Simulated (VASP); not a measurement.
# Sr3Ca (Fm-3m) in VASP: notebook, part 2 of 3

VASP 6.6.1. The steps go on from the part before.

## 3. Single point, r2SCAN

This run uses another cell than the first one, of 51.87 Å³/atom, 1.021 times its volume.

Contents of POSCAR:

```
Sr3Ca
1.0
    0.0000000000      4.6987032718      4.6987032718
    4.6987032718      0.0000000000      4.6987032718
    4.6987032718      4.6987032718      0.0000000000
Sr Ca
3 1
Direct
    0.2500000000      0.2500000000      0.2500000000
    0.7500000000      0.7500000000      0.7500000000
    0.5000000000      0.5000000000      0.5000000000
    0.0000000000      0.0000000000      0.0000000000
```

Contents of INCAR.step1:

```
SYSTEM = Sr3Ca
PREC     = Accurate       ! precision mode
ENCUT    = 520            ! plane-wave cutoff, eV
ISMEAR   = -1             ! smearing method
SIGMA    = 0.1            ! smearing width, eV
LREAL    = .False.        ! projectors in reciprocal space
LASPH    = .True.         ! aspherical terms in the spheres
NELM     = 80             ! most SCF steps
NBANDS   = 28             ! bands
GGA      = PE             ! functional
ALGO     = Normal         ! electronic algorithm
EDIFF    = 1E-4           ! SCF threshold, eV
LWAVE    = .True.         ! write WAVECAR
LCHARG   = .False.        ! write CHGCAR
```

Contents of INCAR.step2:

```
SYSTEM = Sr3Ca
PREC     = Accurate       ! precision mode
ENCUT    = 520            ! plane-wave cutoff, eV
EDIFF    = 1E-6           ! SCF threshold, eV
ISMEAR   = -1             ! smearing method
SIGMA    = 0.1            ! smearing width, eV
LREAL    = .False.        ! projectors in reciprocal space
LASPH    = .True.         ! aspherical terms in the spheres
NELM     = 80             ! most SCF steps
ALGO     = Normal         ! electronic algorithm
ISIF     = 2              ! what is computed and relaxed
LWAVE    = .False.        ! write WAVECAR
LCHARG   = .False.        ! write CHGCAR
METAGGA  = R2SCAN         ! meta-GGA
LMIXTAU  = .True.       
NBANDS   = 28             ! bands
ISTART   = 1
```

Contents of KPOINTS:

```
regular mesh
0
Gamma
  4 4 4
  0 0 0
```

Potentials or basis: VASP PAW PBE potentials, release 64 (Sr_sv, Ca_sv).

Command:

```
> cat potpaw_PBE.64/Sr_sv/POTCAR potpaw_PBE.64/Ca_sv/POTCAR > POTCAR
> cp INCAR.step1 INCAR
> mpirun -np 1 vasp_std > vasp.out
> cp INCAR.step2 INCAR
> mpirun -np 1 vasp_std > vasp.out
```

OUTCAR:

```text
SYSTEM = Sr3Ca
   PREC = Accurate
   ENCUT = 520
   EDIFF = 1E-6
   ISMEAR = -1
   LREAL = .False.
   LASPH = .True.
   NELM = 80
   ISIF = 2
   METAGGA = R2SCAN
   ISTART = 1

 ion  position               nearest neighbor table
   1  0.250  0.250  0.250-   3 4.07   4 4.07   4 4.07   4 4.07   4 4.07   3 4.07   3 4.07   3 4.07
                             2 4.70   2 4.70   2 4.70   2 4.70   2 4.70   2 4.70
   2  0.750  0.750  0.750-   3 4.07   4 4.07   3 4.07   3 4.07   3 4.07   4 4.07   4 4.07   4 4.07
                             1 4.70   1 4.70   1 4.70   1 4.70   1 4.70   1 4.70
   3  0.500  0.500  0.500-   1 4.07   2 4.07   1 4.07   1 4.07   1 4.07   2 4.07   2 4.07   2 4.07

   4  0.000  0.000  0.000-   1 4.07   2 4.07   2 4.07   2 4.07   2 4.07   1 4.07   1 4.07   1 4.07

  LATTYP: Found a face centered cubic cell.
 ALAT       =     9.3974065436

  Lattice vectors:

 A1 = (   0.0000000000,   4.6987032718,   4.6987032718)
 A2 = (   4.6987032718,   0.0000000000,   4.6987032718)
 A3 = (   4.6987032718,   4.6987032718,   0.0000000000)

Analysis of symmetry for initial positions (statically):
=====================================================================
 Subroutine PRICEL returns:
 Original cell was already a primitive cell.

 Routine SETGRP: Setting up the symmetry group for a
 face centered cubic supercell.

 Subroutine GETGRP returns: Found 48 space group operations
 (whereof 48 operations were pure point group operations)
 out of a pool of 48 trial point group operations.

The static configuration has the point symmetry O_h .

Analysis of symmetry for dynamics (positions and initial velocities):
=====================================================================
 Subroutine PRICEL returns:
 Original cell was already a primitive cell.

 Routine SETGRP: Setting up the symmetry group for a
 face centered cubic supercell.

 Subroutine GETGRP returns: Found 48 space group operations
 (whereof 48 operations were pure point group operations)
 out of a pool of 48 trial point group operations.

The dynamic configuration has the point symmetry O_h .

 Subroutine INISYM returns: Found 48 space group operations
 (whereof 48 operations are pure point group operations),
 and found     1 'primitive' translations

----------------------------------------------------------------------------------------

                                     Primitive cell

  volume of cell :     207.4742

  direct lattice vectors                    reciprocal lattice vectors
     0.000000000  4.698703272  4.698703272    -0.106412338  0.106412338  0.106412338
     4.698703272  0.000000000  4.698703272     0.106412338 -0.106412338  0.106412338
     4.698703272  4.698703272  0.000000000     0.106412338  0.106412338 -0.106412338

  length of vectors
     6.644969893  6.644969893  6.644969893     0.184311576  0.184311576  0.184311576

  position of ions in fractional coordinates (direct lattice)
     0.250000000  0.250000000  0.250000000
     0.750000000  0.750000000  0.750000000
     0.500000000  0.500000000  0.500000000
     0.000000000  0.000000000  0.000000000

  ion indices of the primitive-cell ions
   primitive index   ion index
                 1           1
                 2           2
                 3           3
[... 24 lines left out ...]
 ===========================================

 Found      8 irreducible k-points:

 Following reciprocal coordinates:
            Coordinates               Weight
  0.000000  0.000000  0.000000      1.000000
  0.250000  0.000000  0.000000      8.000000
  0.500000  0.000000  0.000000      4.000000
  0.250000  0.250000  0.000000      6.000000
  0.500000  0.250000  0.000000     24.000000
 -0.250000  0.250000  0.000000     12.000000
  0.500000  0.500000  0.000000      3.000000
 -0.250000  0.500000  0.250000      6.000000
   k-points           NKPTS =      8   k-points in BZ     NKDIM =      8   number of bands    NBANDS=     28
   number of dos      NEDOS =    301   number of ions     NIONS =      4
   total plane-waves  NPLWV = 125000
   dimension x,y,z NGX =    50 NGY =   50 NGZ =   50
   dimension x,y,z NGXF=   100 NGYF=  100 NGZF=  100
   ions per type =               3   1
   NGX,Y,Z   is equivalent  to a cutoff of  12.51, 12.51, 12.51 a.u.
   NGXF,Y,Z  is equivalent  to a cutoff of  25.02, 25.02, 25.02 a.u.
 SYSTEM =  Sr3Ca
   PREC   = accura    normal or accurate (medium, high low for compatibility)
   ISTART =      1    job   : 0-new  1-cont  2-samecut
   ICHARG =      0    charge: 1-file 2-atom 10-const
   ISPIN  =      1    spin polarized calculation?
   LNONCOLLINEAR =      F non collinear calculations
   LSORBIT =      F    spin-orbit coupling
   LASPH  =      T    aspherical Exc in radial PAW
   ENCUT  =  520.0 eV  38.22 Ry    6.18 a.u.  12.36 12.36 12.36*2*pi/ulx,y,z
   NELM   =     80;   NELMIN=  2; NELMDL=  0     # of ELM steps
   EDIFF  = 0.1E-05   stopping-criterion for ELM
   LREAL  =      F    real-space projection
   EDIFFG = 0.1E-04   stopping-criterion for IOM
   NSW    =      0    number of steps for IOM
   IBRION =     -1    ionic relax: 0-MD 1-quasi-New 2-CG
   NFREE  =      0    steps in history (QN), initial steepest desc. (CG)
   ISIF   =      2    stress and relaxation
   ISYM   =      2    0-nonsym 1-usesym 2-fastsym
   POTIM  = 0.5000    time-step for ionic-motion
   TEBEG  =    0.0;   TEEND  =   0.0 temperature during run
   PSTRESS=    0.0 pullay stress
   NELECT =      40.0000    total number of electrons
   NUPDOWN=      -1.0000    fix difference up-down
   EMIN   =  10.00;   EMAX   =-10.00  energy-range for DOS
   EFERMI =   0.00;   METHOD = LEGACY
   ISMEAR =    -1;   SIGMA  =   0.10  broadening in eV -4-tet -1-fermi 0-gaus
   EFERMI_NEDOS =   21; number of points for ismear=-14 and -15
   IALGO  =     38    algorithm
   IMIX   =      4    mixing-type and parameters
     AMIX     =   0.40;   BMIX     =  1.00
     AMIX_MAG =   1.60;   BMIX_MAG =  1.00
  volume/ion in A,a.u.               =      51.87       350.03
  Fermi-wavevector in a.u.,A,eV,Ry     =   0.945744  1.787197 12.169476  0.894431
  Thomas-Fermi vector in A             =   2.073675
   LORBIT       =      0    0 simple, 1 ext, 2 COOP (PROOUT), +10 PAW based schemes
   METAGGA = R2SCAN    functional components
   LHFCALC =     F    Hartree Fock is set to
   AEXX    =    0.0000 exact exchange contribution
   IVDW    =     0    specifies the selected vdW correction
   LEPSILON=     F    determine dielectric tensor
   LRPA    =     F    only Hartree local field effects (RPA)
 non-spin polarized calculation
  energy-cutoff  :      520.00
  volume of cell :      207.47
 maximum number of plane-waves:      5609
 NGX is ok and might be reduce to    50
   NGX = 25   NGY = 25   NGZ = 25

 number of electron      39.9999999 magnetization

 Free energy of the ion-electron system (eV)
  ---------------------------------------------------
  ext. energy  EPLUGINS =         0.00000000
  ---------------------------------------------------
  free energy    TOTEN  =       -52.31489817 eV

  energy without entropy =      -52.09277749  energy(sigma->0) =      -52.20383783

 E-fermi :   1.6661     XC(G=0):  -7.8701

 val. band max:        1.6448560566   @ k =   0.0000   0.0000   0.0000
 cond. band min:       1.6816138898   @ k =   0.2500   0.0000   0.0000
 fundamental gap:      0.0367578332
 Fermi energy:         1.6660826353

 k-point     1 :       0.0000    0.0000    0.0000
  band No.  band energies     occupation
      1     -42.4524      2.00000
      2     -36.2742      2.00000
      3     -36.2115      2.00000
      4     -36.2104      2.00000
      5     -22.5424      2.00000
      6     -22.5424      2.00000
[... 237 lines left out ...]
     27       3.5305      0.00000
     28       3.5682      0.00000

------------------------ aborting loop because EDIFF is reached ----------------------------------------

  FORCE on cell =-STRESS in cart. coord.  units (eV):
  Direction    XX          YY          ZZ          XY          YZ          ZX
  --------------------------------------------------------------------------------------
  -------------------------------------------------------------------------------------
  Total        0.1949538      0.1949538      0.1949538      0.0000000     -0.0000000     -0.0000000
  in kB        1.5054909      1.5054909      1.5054909      0.0000000     -0.0000000     -0.0000000
  external PRESSURE =       1.5054909 kB  Pullay stress =       0.0000000 kB

 VOLUME and BASIS-vectors are now :
 -----------------------------------------------------------------------------
  energy-cutoff  :      520.00
  volume of cell :      207.47
      direct lattice vectors                 reciprocal lattice vectors
     0.000000000  4.698703272  4.698703272    -0.106412338  0.106412338  0.106412338
     4.698703272  0.000000000  4.698703272     0.106412338 -0.106412338  0.106412338
     4.698703272  4.698703272  0.000000000     0.106412338  0.106412338 -0.106412338

 POSITION                                       TOTAL-FORCE (eV/Angst)
 -----------------------------------------------------------------------------------
      2.34935      2.34935      2.34935        -0.000000     -0.000000     -0.000000
      7.04805      7.04805      7.04805         0.000000      0.000000     -0.000000
      4.69870      4.69870      4.69870         0.000000      0.000000      0.000000
      0.00000      0.00000      0.00000         0.000000      0.000000      0.000000
 -----------------------------------------------------------------------------------
    total drift:                               -0.000000     -0.000000     -0.000000

  FREE ENERGIE OF THE ION-ELECTRON SYSTEM (eV)
  ---------------------------------------------------
  free  energy   TOTEN  =       -52.3148981735 eV

  energy  without entropy=      -52.0927774910  energy(sigma->0) =      -52.20383783
```

Wall time 7.9 min (1 thread of Intel Xeon Platinum 8259CL at 2.50GHz (Skylake/Cascade Lake), shared host); peak memory 0.4 GiB.

Results:

| Property | Result |
| --- | --- |
| Free energy | -52.3149 eV |
| Pressure | 0.2 GPa |
| Band gap on the k mesh | zero (band 20 reaches 1.94 eV, above the bottom of band 21 at 1.64 eV) |

Levels at points of the mesh, in eV from the Fermi level:
```csv
k point,band 17,band 18,band 19,band 20,band 21,band 22,band 23,band 24
"(0.00, 0.00, 0.00)",-3.90,-0.02,-0.02,0.27,0.27,0.27,0.55,0.55
"(0.50, 0.00, 0.00)",-2.36,-2.32,0.04,0.04,0.33,0.33,0.85,0.90
"(0.50, 0.50, 0.00)",-1.91,-1.90,-0.96,-0.81,0.10,0.10,1.44,1.50
```

Caveat: the PAW data sets were made with another functional, which shifts forces and pressure a little.

## 4. Single point, r2SCAN

This run uses another cell than the first one, of 52.93 Å³/atom, 1.042 times its volume.

Contents of POSCAR:

```
Sr3Ca
1.0
    0.0000000000      4.7304522300      4.7304522300
    4.7304522300      0.0000000000      4.7304522300
    4.7304522300      4.7304522300      0.0000000000
Sr Ca
3 1
Direct
    0.2500000000      0.2500000000      0.2500000000
    0.7500000000      0.7500000000      0.7500000000
    0.5000000000      0.5000000000      0.5000000000
    0.0000000000      0.0000000000      0.0000000000
```

Contents of INCAR.step1:

```
SYSTEM = Sr3Ca
PREC = Accurate
ENCUT = 520
ISMEAR = -1
SIGMA = 0.1
LREAL = .False.
LASPH = .True.
NELM = 80
NBANDS = 28
GGA = PE
ALGO = Normal
EDIFF = 1E-4
LWAVE = .True.
LCHARG = .False.
```

Contents of INCAR.step2:

```
SYSTEM = Sr3Ca
PREC = Accurate
ENCUT = 520
EDIFF = 1E-7
ISMEAR = -1
SIGMA = 0.1
LREAL = .False.
LASPH = .True.
NELM = 80
ALGO = Normal
ISIF = 2
LWAVE = .False.
LCHARG = .False.
METAGGA = R2SCAN
LMIXTAU = .True.
NBANDS = 28
ISTART = 1
```

Contents of KPOINTS:

```
Automatic mesh
0
Gamma
  4 4 4
  0 0 0
```

Potentials or basis: VASP PAW PBE potentials, release 64 (Sr_sv, Ca_sv).

Command:

```
> cat potpaw_PBE.64/Sr_sv/POTCAR potpaw_PBE.64/Ca_sv/POTCAR > POTCAR
> cp INCAR.step1 INCAR
> mpirun -np 1 vasp_std > vasp.out
> cp INCAR.step2 INCAR
> mpirun -np 1 vasp_std > vasp.out
```

OUTCAR:

```text
SYSTEM = Sr3Ca
   PREC = Accurate
   ENCUT = 520
   EDIFF = 1E-7
   ISMEAR = -1
   LREAL = .False.
   LASPH = .True.
   NELM = 80
   ISIF = 2
   METAGGA = R2SCAN
   ISTART = 1

 ion  position               nearest neighbor table
   1  0.250  0.250  0.250-   4 4.10   4 4.10   4 4.10   3 4.10   4 4.10   3 4.10   3 4.10   3 4.10
                             2 4.73   2 4.73   2 4.73   2 4.73   2 4.73   2 4.73
   2  0.750  0.750  0.750-   3 4.10   3 4.10   3 4.10   3 4.10   4 4.10   4 4.10   4 4.10   4 4.10
[... 434 lines left out ...]
  --------------------------------------------------------------------------------------
  -------------------------------------------------------------------------------------
  Total       -0.1167583     -0.1167583     -0.1167583      0.0000000      0.0000000      0.0000000
  in kB       -0.8836095     -0.8836095     -0.8836095      0.0000000      0.0000000      0.0000000
  external PRESSURE =      -0.8836095 kB  Pullay stress =       0.0000000 kB

 VOLUME and BASIS-vectors are now :
 -----------------------------------------------------------------------------
  energy-cutoff  :      520.00
  volume of cell :      211.71
      direct lattice vectors                 reciprocal lattice vectors
     0.000000000  4.730452230  4.730452230    -0.105698140  0.105698140  0.105698140
     4.730452230  0.000000000  4.730452230     0.105698140 -0.105698140  0.105698140
     4.730452230  4.730452230  0.000000000     0.105698140  0.105698140 -0.105698140

 POSITION                                       TOTAL-FORCE (eV/Angst)
 -----------------------------------------------------------------------------------
      2.36523      2.36523      2.36523        -0.000000     -0.000000     -0.000000
      7.09568      7.09568      7.09568        -0.000000     -0.000000      0.000000
      4.73045      4.73045      4.73045         0.000000      0.000000      0.000000
      0.00000      0.00000      0.00000         0.000000      0.000000      0.000000
 -----------------------------------------------------------------------------------
    total drift:                               -0.000000     -0.000000     -0.000000

  FREE ENERGIE OF THE ION-ELECTRON SYSTEM (eV)
  ---------------------------------------------------
  free  energy   TOTEN  =       -52.3161345850 eV

  energy  without entropy=      -52.0904491751  energy(sigma->0) =      -52.20329188
```

OUTCAR.step1:

```text
SYSTEM = Sr3Ca
   PREC = Accurate
   ENCUT = 520
   ISMEAR = -1
   LREAL = .False.
   LASPH = .True.
[... 460 lines left out ...]
      7.09568      7.09568      7.09568        -0.000000     -0.000000     -0.000000
      4.73045      4.73045      4.73045         0.000000      0.000000     -0.000000
      0.00000      0.00000      0.00000         0.000000      0.000000     -0.000000
 -----------------------------------------------------------------------------------
    total drift:                               -0.000000     -0.000000     -0.000000

  FREE ENERGIE OF THE ION-ELECTRON SYSTEM (eV)
  ---------------------------------------------------
  free  energy   TOTEN  =        -6.8313696508 eV

  energy  without entropy=       -6.6129609223  energy(sigma->0) =       -6.72216529
```

Run time: 10 min. Hardware: 1 thread of Intel Xeon Platinum 8259CL at 2.50GHz (Skylake/Cascade Lake), shared host; peak memory 0.4 GiB.

What came out:

| Quantity | Value |
| --- | --- |
| Free energy | -52.3161 eV |
| Pressure | -0.1 GPa |
| Band gap on the k mesh | zero (band 20 reaches 1.87 eV, above the bottom of band 21 at 1.57 eV) |

Levels at points of the mesh, in eV from the Fermi level:
| k point | band 18 | band 19 | band 20 | band 21 | band 22 | band 23 |
| --- | --- | --- | --- | --- | --- | --- |
| (0.00, 0.00, 0.00) | 0.01 | 0.01 | 0.27 | 0.27 | 0.27 | 0.54 |
| (0.50, 0.00, 0.00) | -2.32 | 0.05 | 0.05 | 0.33 | 0.33 | 0.83 |
| (0.50, 0.50, 0.00) | -1.89 | -0.95 | -0.80 | 0.07 | 0.07 | 1.45 |

Caveat: the PAW data sets were made with another functional, which shifts forces and pressure a little.

(Part 2 of 3 ends here.)
